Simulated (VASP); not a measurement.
# ZrBr in VASP: single point with r2SCAN+D3(BJ)

Aim: the single point of ZrBr with r2SCAN+D3(BJ).

Everything below comes from runs of VASP 6.6.1. Logs are shortened: lines on timing, memory, paths and dates and some standing lists are left out, and cuts for length are marked.

### 1 The cell of the first run

The cell holds a slab with vacuum, 4 atoms: a = 3.454 Å, b = 3.454 Å, c = 21.341 Å, α = 90.00°, β = 90.00°, γ = 120.00°.

### 2 Single point, r2SCAN+D3(BJ)

The input, POSCAR:

```
ZrBr
1.0
    3.4543871541      0.0000000000      0.0000000000
   -1.7271935770      2.9915870299      0.0000000000
    0.0000000000      0.0000000000     21.3413005470
Br Zr
2 2
Direct
    0.3333333333      0.6666666667      0.6482356806
    0.6666666667      0.3333333333      0.3517643194
    0.6666666667      0.3333333333      0.5576611219
    0.3333333333      0.6666666667      0.4423388781
```

The input, INCAR.step1:

```
SYSTEM = ZrBr
PREC     = Accurate       ! precision mode
ENCUT    = 520            ! plane-wave cutoff, eV
ISMEAR   = -1             ! smearing method
SIGMA    = 0.05           ! smearing width, eV
LREAL    = .FALSE.        ! projectors in reciprocal space
LASPH    = .TRUE.         ! aspherical terms in the spheres
NELM     = 60             ! most SCF steps
NBANDS   = 27             ! bands
GGA      = PE             ! functional
ALGO     = Normal         ! electronic algorithm
EDIFF    = 1E-4           ! SCF threshold, eV
LWAVE    = .TRUE.         ! write WAVECAR
LCHARG   = .FALSE.        ! write CHGCAR
```

The input, INCAR.step2:

```
SYSTEM = ZrBr
PREC     = Accurate       ! precision mode
ENCUT    = 520            ! plane-wave cutoff, eV
EDIFF    = 1E-7           ! SCF threshold, eV
ISMEAR   = -1             ! smearing method
SIGMA    = 0.05           ! smearing width, eV
LREAL    = .FALSE.        ! projectors in reciprocal space
LASPH    = .TRUE.         ! aspherical terms in the spheres
NELM     = 60             ! most SCF steps
ALGO     = Normal         ! electronic algorithm
ISIF     = 2              ! what is computed and relaxed
LWAVE    = .FALSE.        ! write WAVECAR
LCHARG   = .FALSE.        ! write CHGCAR
METAGGA  = R2SCAN         ! meta-GGA
LMIXTAU  = .TRUE.       
IVDW     = 12             ! dispersion correction
VDW_S6   = 1.0          
VDW_S8   = 0.78981345   
VDW_A1   = 0.49484001   
VDW_A2   = 5.73083694   
NBANDS   = 27             ! bands
ISTART   = 1
```

The input, KPOINTS:

```
Automatic mesh
0
G
  12 12 1
  0 0 0
```

Potentials or basis: VASP PAW PBE potentials, release 64 (Br, Zr_sv).

Launch:

```bash
$ cat potpaw_PBE.64/Br/POTCAR potpaw_PBE.64/Zr_sv/POTCAR > POTCAR
$ cp INCAR.step1 INCAR
$ mpirun -np 1 vasp_std > vasp.out
$ cp INCAR.step2 INCAR
$ mpirun -np 1 vasp_std > vasp.out
```

OUTCAR:

```text
SYSTEM = ZrBr
   PREC = Accurate
   ENCUT = 520
   EDIFF = 1E-7
   ISMEAR = -1
   LREAL = .FALSE.
   LASPH = .TRUE.
   NELM = 60
   ISIF = 2
   METAGGA = R2SCAN
   IVDW = 12
   ISTART = 1
 IVDW          = 12

 ion  position               nearest neighbor table
   1  0.333  0.667  0.648-   3 2.78   3 2.78   3 2.78
   2  0.667  0.333  0.352-   4 2.78   4 2.78   4 2.78
   3  0.667  0.333  0.558-   1 2.78   1 2.78   1 2.78   4 3.17   4 3.17   4 3.17
   4  0.333  0.667  0.442-   2 2.78   2 2.78   2 2.78   3 3.17   3 3.17   3 3.17

  LATTYP: Found a hexagonal cell.
 ALAT       =     3.4543871541
 C/A-ratio  =     6.1780279960

  Lattice vectors:

 A1 = (   3.4543871541,   0.0000000000,   0.0000000000)
 A2 = (  -1.7271935770,   2.9915870299,   0.0000000000)
 A3 = (   0.0000000000,   0.0000000000,  21.3413005470)

Analysis of symmetry for initial positions (statically):
=====================================================================
 Subroutine PRICEL returns:
 Original cell was already a primitive cell.

 Routine SETGRP: Setting up the symmetry group for a
 hexagonal supercell.

 Subroutine GETGRP returns: Found 12 space group operations
 (whereof 12 operations were pure point group operations)
 out of a pool of 24 trial point group operations.

The static configuration has the point symmetry D_3d.

Analysis of symmetry for dynamics (positions and initial velocities):
=====================================================================
 Subroutine PRICEL returns:
 Original cell was already a primitive cell.

 Routine SETGRP: Setting up the symmetry group for a
 hexagonal supercell.

 Subroutine GETGRP returns: Found 12 space group operations
 (whereof 12 operations were pure point group operations)
 out of a pool of 24 trial point group operations.

The dynamic configuration has the point symmetry D_3d.

 Subroutine INISYM returns: Found 12 space group operations
 (whereof 12 operations are pure point group operations),
 and found     1 'primitive' translations

----------------------------------------------------------------------------------------

                                     Primitive cell

  volume of cell :     220.5431

  direct lattice vectors                    reciprocal lattice vectors
     3.454387154  0.000000000  0.000000000     0.289486950  0.167135368  0.000000000
    -1.727193577  2.991587030  0.000000000     0.000000000  0.334270737  0.000000000
     0.000000000  0.000000000 21.341300547     0.000000000  0.000000000  0.046857500

  length of vectors
     3.454387154  3.454387154 21.341300547     0.334270737  0.334270737  0.046857500

  position of ions in fractional coordinates (direct lattice)
     0.333333333  0.666666667  0.648235681
     0.666666667  0.333333333  0.351764319
     0.666666667  0.333333333  0.557661122
     0.333333333  0.666666667  0.442338878

  ion indices of the primitive-cell ions
   primitive index   ion index
                 1           1
                 2           2
                 3           3
                 4           4

----------------------------------------------------------------------------------------

 KPOINTS: Automatic mesh

Automatic generation of k-mesh.
 Grid dimensions read from file:
 generate k-points for:   12   12    1

 Generating k-lattice:

  Cartesian coordinates                     Fractional coordinates (reciprocal lattice)
     0.024123912  0.013927947  0.000000000     0.083333333 -0.000000000  0.000000000
     0.000000000  0.027855895  0.000000000     0.000000000  0.083333333  0.000000000
     0.000000000  0.000000000  0.046857500     0.000000000  0.000000000  1.000000000

  Length of vectors
     0.027855895  0.027855895  0.046857500

  Shift w.r.t. Gamma in fractional coordinates (k-lattice)
     0.000000000  0.000000000  0.000000000

 Subroutine IBZKPT returns following result:
 ===========================================

 Found     19 irreducible k-points:

 Following reciprocal coordinates:
            Coordinates               Weight
  0.000000  0.000000  0.000000      1.000000
  0.083333 -0.000000  0.000000      6.000000
  0.166667 -0.000000  0.000000      6.000000
  0.250000 -0.000000  0.000000      6.000000
  0.333333 -0.000000  0.000000      6.000000
  0.416667  0.000000  0.000000      6.000000
[... 11 lines left out ...]
  0.333333  0.250000  0.000000     12.000000
  0.333333  0.333333  0.000000      2.000000
   k-points           NKPTS =     19   k-points in BZ     NKDIM =     19   number of bands    NBANDS=     27
   number of dos      NEDOS =    301   number of ions     NIONS =      4
   total plane-waves  NPLWV = 125440
   dimension x,y,z NGX =    28 NGY =   28 NGZ =  160
   dimension x,y,z NGXF=    56 NGYF=   56 NGZF=  320
   ions per type =               2   2
   NGX,Y,Z   is equivalent  to a cutoff of  13.48, 13.48, 12.46 a.u.
   NGXF,Y,Z  is equivalent  to a cutoff of  26.95, 26.95, 24.93 a.u.
 SYSTEM =  ZrBr
   PREC   = accura    normal or accurate (medium, high low for compatibility)
   ISTART =      1    job   : 0-new  1-cont  2-samecut
   ICHARG =      0    charge: 1-file 2-atom 10-const
   ISPIN  =      1    spin polarized calculation?
   LNONCOLLINEAR =      F non collinear calculations
   LSORBIT =      F    spin-orbit coupling
   LASPH  =      T    aspherical Exc in radial PAW
   ENCUT  =  520.0 eV  38.22 Ry    6.18 a.u.   6.42  6.42 39.68*2*pi/ulx,y,z
   NELM   =     60;   NELMIN=  2; NELMDL=  0     # of ELM steps
   EDIFF  = 0.1E-06   stopping-criterion for ELM
   LREAL  =      F    real-space projection
   EDIFFG = 0.1E-05   stopping-criterion for IOM
   NSW    =      0    number of steps for IOM
   IBRION =     -1    ionic relax: 0-MD 1-quasi-New 2-CG
   NFREE  =      0    steps in history (QN), initial steepest desc. (CG)
   ISIF   =      2    stress and relaxation
   ISYM   =      2    0-nonsym 1-usesym 2-fastsym
   POTIM  = 0.5000    time-step for ionic-motion
   TEBEG  =    0.0;   TEEND  =   0.0 temperature during run
   PSTRESS=    0.0 pullay stress
   NELECT =      38.0000    total number of electrons
   NUPDOWN=      -1.0000    fix difference up-down
   EMIN   =  10.00;   EMAX   =-10.00  energy-range for DOS
   EFERMI =   0.00;   METHOD = LEGACY
   ISMEAR =    -1;   SIGMA  =   0.05  broadening in eV -4-tet -1-fermi 0-gaus
   EFERMI_NEDOS =   21; number of points for ismear=-14 and -15
   IALGO  =     38    algorithm
   IMIX   =      4    mixing-type and parameters
     AMIX     =   0.40;   BMIX     =  1.00
     AMIX_MAG =   1.60;   BMIX_MAG =  1.00
  volume/ion in A,a.u.               =      55.14       372.07
  Fermi-wavevector in a.u.,A,eV,Ry     =   0.910972  1.721487 11.291057  0.829869
  Thomas-Fermi vector in A             =   2.035196
   LORBIT       =      0    0 simple, 1 ext, 2 COOP (PROOUT), +10 PAW based schemes
   METAGGA = R2SCAN    functional components
   LHFCALC =     F    Hartree Fock is set to
   AEXX    =    0.0000 exact exchange contribution
   IVDW    =    12    specifies the selected vdW correction
   LEPSILON=     F    determine dielectric tensor
   LRPA    =     F    only Hartree local field effects (RPA)
 non-spin polarized calculation
  energy-cutoff  :      520.00
  volume of cell :      220.54
 maximum number of plane-waves:      5991
 NGX is ok and might be reduce to    28
   NGX = 13   NGY = 13   NGZ = 79

 number of electron      38.0000003 magnetization

 Free energy of the ion-electron system (eV)
  ---------------------------------------------------
  ext. energy  EPLUGINS =         0.00000000
  ---------------------------------------------------
  free energy    TOTEN  =       -76.36686057 eV

  energy without entropy =      -76.34585915  energy(sigma->0) =      -76.35635986

 E-fermi :   0.6185     XC(G=0):  -5.0334

 val. band max:        0.6150145760   @ k =   0.1667   0.0833   0.0000
 cond. band min:       0.6233777089   @ k =   0.2500  -0.0000   0.0000
 fundamental gap:      0.0083631329
 Fermi energy:         0.6185140257

 k-point     1 :       0.0000    0.0000    0.0000
  band No.  band energies     occupation
      1     -50.4702      2.00000
      2     -50.3887      2.00000
      3     -28.0626      2.00000
      4     -27.6014      2.00000
      5     -27.6014      2.00000
      6     -27.6003      2.00000
[... 19 lines left out ...]
     26       3.7951      0.00000
     27       3.7951      0.00000

 k-point     2 :       0.0833   -0.0000    0.0000
  band No.  band energies     occupation
      1     -50.4663      2.00000
      2     -50.3872      2.00000
      3     -28.0525      2.00000
      4     -27.6647      2.00000
      5     -27.6099      2.00000
      6     -27.5655      2.00000
[... 19 lines left out ...]
     26       3.7577      0.00000
     27       3.8956      0.00000

 k-point     3 :       0.1667   -0.0000    0.0000
  band No.  band energies     occupation
      1     -50.4554      2.00000
      2     -50.3835      2.00000
      3     -28.0258      2.00000
      4     -27.7554      2.00000
      5     -27.6325      2.00000
      6     -27.6058      2.00000
[... 19 lines left out ...]
     26       3.9110      0.00000
     27       4.1277      0.00000

 k-point     4 :       0.2500   -0.0000    0.0000
  band No.  band energies     occupation
      1     -50.4398      2.00000
      2     -50.3790      2.00000
      3     -27.9960      2.00000
      4     -27.8604      2.00000
      5     -27.6868      2.00000
      6     -27.6624      2.00000
[... 19 lines left out ...]
     26       4.1931      0.00000
     27       4.3671      0.00000
[... 366 lines left out ...]
      4     -27.9637      2.00000
      5     -27.8350      2.00000
      6     -27.6694      2.00000
[... 19 lines left out ...]
     26       4.6973      0.00000
     27       5.8094      0.00000

 k-point    18 :       0.3333    0.2500    0.0000
  band No.  band energies     occupation
      1     -50.3926      2.00000
      2     -50.3786      2.00000
      3     -27.9901      2.00000
      4     -27.9691      2.00000
      5     -27.8646      2.00000
      6     -27.7076      2.00000
[... 19 lines left out ...]
     26       4.4410      0.00000
     27       6.4506      0.00000

 k-point    19 :       0.3333    0.3333    0.0000
  band No.  band energies     occupation
      1     -50.3842      2.00000
      2     -50.3842      2.00000
      3     -27.9598      2.00000
      4     -27.9598      2.00000
      5     -27.9107      2.00000
      6     -27.7264      2.00000
[... 19 lines left out ...]
     26       4.0135      0.00000
     27       6.9359      0.00000

------------------------ aborting loop because EDIFF is reached ----------------------------------------

 Edisp (eV)   -0.55067

 E8    (eV) :    -0.2164

  FORCE on cell =-STRESS in cart. coord.  units (eV):
  Direction    XX          YY          ZZ          XY          YZ          ZX
  --------------------------------------------------------------------------------------
  -------------------------------------------------------------------------------------
  Total      -0.51639    -0.51639    -0.03638    -0.00000     0.00000     0.00000
  in kB      -3.75144    -3.75144    -0.26430    -0.00000     0.00000     0.00000
  external pressure =       -2.59 kB  Pullay stress =        0.00 kB

 VOLUME and BASIS-vectors are now :
 -----------------------------------------------------------------------------
  energy-cutoff  :      520.00
  volume of cell :      220.54
      direct lattice vectors                 reciprocal lattice vectors
     3.454387154  0.000000000  0.000000000     0.289486950  0.167135368  0.000000000
    -1.727193577  2.991587030  0.000000000     0.000000000  0.334270737  0.000000000
     0.000000000  0.000000000 21.341300547     0.000000000  0.000000000  0.046857500

 POSITION                                       TOTAL-FORCE (eV/Angst)
 -----------------------------------------------------------------------------------
     -0.00000      1.99439     13.83419         0.000000      0.000000     -0.002921
      1.72719      0.99720      7.50711        -0.000000      0.000000      0.002921
      1.72719      0.99720     11.90121         0.000000     -0.000000     -0.000591
     -0.00000      1.99439      9.44009        -0.000000      0.000000      0.000591
 -----------------------------------------------------------------------------------
    total drift:                               -0.000000     -0.000000      0.000000

  FREE ENERGIE OF THE ION-ELECTRON SYSTEM (eV)
  ---------------------------------------------------
  free  energy   TOTEN  =       -76.9175303613 eV

  energy  without entropy=      -76.8965289429  energy(sigma->0) =      -76.90702965
```

Run time: 14 min. Hardware: 1 thread of Intel Xeon Platinum 8259CL at 2.50GHz (Skylake/Cascade Lake), shared host; peak memory 0.44 GiB.

What came out:

- Free energy: -76.9175 eV
- Band gap on the k mesh: zero (bands 19 and 20 overlap by 0.64 eV)
- Dispersion energy per atom: -0.138 eV

Forces in eV/Å, atoms in the order of the input:
```
Br   0.000  0.000 -0.003
Br   0.000  0.000  0.003
Zr   0.000  0.000 -0.001
Zr   0.000  0.000  0.001
```

Caveat: there is no dipole correction, which matters where the two faces differ; the PAW data sets were made with another functional, which shifts forces and pressure a little.
